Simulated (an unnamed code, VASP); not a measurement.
# TiS2 in two plane-wave programs

One calculation is typed for both programs; each brings its own data sets. How far apart do they land? The cell is taken from a series of runs on this material, whose earlier steps may have relaxed, scaled, displaced or heated it; both programs get it as it stands.

Method: plane waves, with VASP 6.6.1 beside it; PBE, in the unnamed code.

### Step 1. The starting structure

It takes space group P-3m1 (No. 164, trigonal). Conventional cell: a = 3.416 Å, b = 3.416 Å, c = 6.556 Å, α = 90.00°, β = 90.00°, γ = 120.00°. Nearest to Ti lie 6 S at 2.43 Å. Nearest to S lie 3 Ti at 2.43 Å. Farther neighbours and most contacts between anions are not listed.

### Step 2. The unnamed code: zone-centre phonons, PBE

The unnamed code runs on its default PAW (the set named soft_2) files.

Second derivatives magnify differences that forces hide, and they need a tight electronic threshold.

File input.yaml:

```yaml
crystal:
  lattice:
    - [3.4157553317, 0.0, 0.0]
    - [-1.7078776658, 2.9581308904, 0.0]
    - [0.0, 0.0, 6.5555536368]
  atoms:
    - { symbol: Ti, position: [0.0, 0.0, 0.0] }
    - { symbol: S, position: [0.3333333333, 0.6666666667, 0.216385778] }
    - { symbol: S, position: [0.6666666667, 0.3333333333, 0.783614222] }
kpoints:
  mp_grid: { grid: [15, 15, 8] }
hamiltonian:
  xc: pbe
scf:
  occupations: { method: methfessel_paxton, width: 0.2 }
output:
  eigenvalues: true
phonons:
  method: dfpt
```

The run is started by

```console
$ dft run input.yaml --threads 4 --pin off --max-ram 16384MiB --backend cpu --events-out ev --progress --plain --runs-dir out
```

Numbers of over 12 decimals in the logs are rounded to 6 here.

The log of the run:

```text
Engine: dft, aarch64-unknown-linux-gnu
Pseudopotentials: kind: paw
Pseudopotential: Ti, paw, valence charge 12, recommended cutoff 420 eV (normal), Ti.paw
Pseudopotential: S, paw, valence charge 6, recommended cutoff 420 eV (normal), S.paw
Functional definition: PBE
  parameter kappa = 0.804
  parameter beta = 0.066725
  exchange = pbe_x(kappa = kappa, mu = beta*pi^2/3)
  correlation = pbe_c(beta = beta)
Crystal: 3 atoms, lattice volume = 66.239 Å³
Basis set: ecut = 420 eV, 1317 PW (Γ), exchange–correlation on 48×48×90 points (8 copies of the dense FFT grid, shifted against one another)
Bands: 16, of which v1, the nominal top of the filled ones, is band 12 counted from 1 (11 counted from 0)
Symmetry: 12 space group operations
k-points: 488 of 1800 (irreducible under 2 space group operations, time reversal used)
Non-local potential: Ti, projectors of the file, l = 0: 3, l = 1: 2, l = 2: 3, l = 3: 1
Non-local potential: S, projectors of the file, l = 0: 2, l = 1: 2, l = 2: 2
PAW form: soft (Blöchl's): semilocal exchange-correlation on the pseudo side does not see the compensation charge
PAW one-centre angular grid: Ti, 590 points (default); XC on 64 Gauss nodes
PAW one-centre angular grid: S, 110 points (default); XC on 64 Gauss nodes
Initial density: superposition of atomic densities (neutral atoms: chi_scale 0, normalization atom), corrected by the library's trained network
Initial wavefunctions: pseudopotential atomic-orbital guess
Functional: x = pbe(κ = 0.804, μ = 0.219515), c = pbe(β = 0.066725)
SCF iter   1: F=—  HF=-4307.702407 eV  |F-HF|=—  |Δ(HF+E_count)|=         —  Δρ=3.68e-3  dr2=1.81e-2  ethr=1.77e-3  ⟨swp⟩=5.0  Hψ=41893  notcnv=0
preconditioner: auto → Kerker (q_TF=auto, 2.304 Å⁻¹)  [metal: Δε(μ)=0.049 eV  Ē_g=6.935 eV  σ=0.200 eV  W_gap=0.21  n_scr=10 (ndim 8)  ℏωp=18.2 eV  f_vac=0.122  D(μ)=0.28/eV (n_scr^D=0)]
SCF iter   2: F=—  HF=-4307.701011 eV  |F-HF|=—  |Δ(HF+E_count)|=   1.40e-3  S|Δr|=    0.00e0  Δρ=2.48e-3  dr2=4.77e-3  ethr=7.53e-5  ⟨swp⟩=1.1  Hψ=11911  notcnv=0
preconditioner: auto → LDOS  [insulator: Δε(μ)=0.273 eV  Ē_g=6.865 eV  σ=0.200 eV  W_gap=0.55  n_scr=10 (ndim 8)  ℏωp=18.2 eV  f_vac=0.124  D(μ)=0.34/eV (n_scr^D=2)  ε∞_Penn≈8.1  β→1.0]
SCF iter   3: F=—  HF=-4307.700571 eV  |F-HF|=—  |Δ(HF+E_count)|=   4.40e-4  S|Δr|=    0.00e0  Δρ=4.12e-4  dr2=1.18e-4  ethr=1.99e-5  ⟨swp⟩=2.6  Hψ=11934  notcnv=0
SCF iter   4: F=—  HF=-4307.700640 eV  |F-HF|=—  |Δ(HF+E_count)|=   6.90e-5  S|Δr|=    0.00e0  Δρ=1.97e-4  dr2=7.63e-5  ethr=4.91e-7  ⟨swp⟩=2.0  Hψ=11594  notcnv=0
SCF iter   5: F=—  HF=-4307.700638 eV  |F-HF|=—  |Δ(HF+E_count)|=   2.28e-6  S|Δr|=    0.00e0  Δρ=4.00e-5  dr2=6.43e-7  ethr=3.18e-7  ⟨swp⟩=2.0  Hψ=10740  notcnv=0
SCF iter   6: F=—  HF=-4307.700640 eV  |F-HF|=—  |Δ(HF+E_count)|=   2.56e-6  S|Δr|=    0.00e0  Δρ=8.94e-6  dr2=5.34e-8  ethr=2.68e-9  ⟨swp⟩=2.0  Hψ=11844  notcnv=0
SCF iter   7: F=—  HF=-4307.700640 eV  |F-HF|=—  |Δ(HF+E_count)|=   2.52e-8  S|Δr|=    0.00e0  Δρ=1.58e-6  dr2=1.27e-9  ethr=2.23e-10  ⟨swp⟩=2.0  Hψ=10741  notcnv=0
SCF iter   8: F=—  HF=-4307.700640 eV  |F-HF|=—  |Δ(HF+E_count)|=   1.10e-9  S|Δr|=    0.00e0  Δρ=5.28e-7  dr2=2.32e-10  ethr=5.31e-12  ⟨swp⟩=2.0  Hψ=13904  notcnv=0
SCF iter   9: F=—  HF=-4307.700640 eV  |F-HF|=—  |Δ(HF+E_count)|=  1.64e-11  S|Δr|=    0.00e0  Δρ=1.14e-7  dr2=1.25e-11  ethr=1.00e-12  ⟨swp⟩=2.2  Hψ=10661  notcnv=0
SCF iter  10: F=-4307.700640 eV  HF=-4307.700640 eV  |F-HF|=0.00e0  |Δ(HF+E_count)|=  1.82e-12  S|Δr|=    0.00e0  Δρ=5.93e-9  dr2=2.80e-14  ethr=1.00e-12  ⟨swp⟩=5.2  Hψ=30992  notcnv=0
the search or the solves at the SCF's close seem to have found levels that the self-consistency loop had missed (the run counts 2). By its estimate they hold under 1e-12 electrons; where the run keeps them, the occupations were computed again with them
SCF 1 converged in 10 iterations: F = -4307.700640 eV  dr2 = 2.80e-14
  greatest PAW one-centre occupation: 0.999 electrons in one spin orbital (limit 2), on the Ti atom at site 0 (counted from 0), in its partial waves of l = 0
DFPT response loops at Γ: preconditioner auto → Kerker (q_TF=auto, 2.304 Å⁻¹) (partly filled bands, converged f_vac=0.123); β = 1.00, the filter's whole step (`scf.mixing.beta` (0.50) is not read by the response loops under this deck's `scf.mixing.preconditioner`; to damp them name `kerker` or `kerker_dos`, under which they read `scf.mixing.beta`, and type it under 1.00, their step now; both keys bind the ground state too); Broyden in place of MSR1
SCF converged after 10 iterations
Stability not checked: this state was not tested for a lower state beside it, because cold or Methfessel-Paxton smearing, or corrected tetrahedra, fill the levels in a way that the test cannot read (fill_not_monotonic; see scf.lower_state_search)
Free energy (F): -4307.700640 eV
Harris-Foulkes:  -4307.700640 eV  (|F-HF|=0.00e0)
Internal energy: -4307.703542 eV  (E = F + TS)
E sigma→0 (E₀):  -4307.701366 eV
Entropy (-TS):   0.002902 eV (0.967 meV/atom)
Fermi energy:    5.994030 eV
Step filling:    the computed levels leave a gap of 0.0024 eV = 0.0 smearing widths at the electron count; against every level under it full and every level over it empty, smearing changes F+E_penalty+E_count by +0.533 meV and its σ→0 estimate by -0.193 meV
--- Per-component energies (eV) ---
  E_band       = -258.329182
  E_kinetic    = 484.638864
  E_local      = -2032.942321  (includes V_loc(G=0)·N_el)
  E_nonlocal   = 62.589110
  E_hartree    = 851.569247
  E_xc         = -292.168704
  E_vxc        = -297.382255  (∫ρ·V_xc dr)
  E_paw        = -2246.708027  (= ΣΔE_a)
  E_vpaw       = -178.371205  (= ΣTr[D̂ρ^β])
  E_aug_tail   = 0.000130  (compensation charges beyond the density's cutoff)
  E_ewald      = -1134.681842
  E_smearing   = 0.002902  (= −TS)
  E_closure    = 0.000000  (closes the sum)
  Σ components = -4307.700640   (vs F -4307.700640, Δ=0.00e0)
--- Band table (eV; the first three rows and the last of 488) ---
  k-point 0: bands = [... 8 lower, 3.2098, 5.1387, 6.0027, 6.0027, 6.4280, 6.4280, 6.9180, 9.5657]
  k-point 1: bands = [... 8 lower, 3.2106, 4.9749, 5.9990, 5.9990, 6.4277, 6.4277, 6.9940, 9.5733]
  k-point 2: bands = [... 8 lower, 3.2126, 4.6085, 5.9900, 5.9900, 6.4268, 6.4268, 7.1353, 9.5916]
  k-point 487: bands = [... 8 lower, 3.0038, 3.0656, 3.4340, 4.2976, 6.9172, 7.4577, 7.6823, 8.7536]
--- Phonons (Γ-DFPT): 4 representative perturbations + reference, on 488 of 1800 k-points (Σ response iterations 12) ---
  k mesh reduced under 2 symmetry operations, with k and −k counted as one. Each operation leaves every solved perturbation unchanged. A smaller set is not used because it would not reduce the number of displacements times k-points to solve
  ASR residual: 2.395e-5 → 0.000e0 eV/Å²; symmetrization residual: 3.490e-6 eV/Å²
  ASR residual per site (eV/Å²): 8.62e-6 2.39e-5 2.39e-5
  Γ frequencies (cm⁻¹): 0.00 0.00 0.00 122.90 122.90 233.19 233.19 320.19 360.52
  non-analytic LO–TO correction: not included (Born effective charges unavailable; polar crystals: no LO–TO splitting at Γ)
```

Wall time 43 s (4 threads of Arm Neoverse V2, shared host); peak memory 1.8 GiB.

Reading the cycles: dr2 is the Hartree energy of the density residual (eV), the measure of convergence; HF is the Harris–Foulkes estimate of the energy, which meets the free energy F at convergence.

(Continued in part 2 of 2.)

[Lines on the potential files, build, host, timing and source positions are cut from VASP's logs without a mark.]

[Logs are printed without paths, hosts, clocks, repeated set-up lines and the standing remarks that a program may print on its own settings, such as how far it seeks lower states.]

[Hosts, paths, dates, database ids (printed as entryN), source tags and the programs' standing remarks are cut or masked in the printed files.]

[VASP runs that did not converge can be left out without a line of their own.]
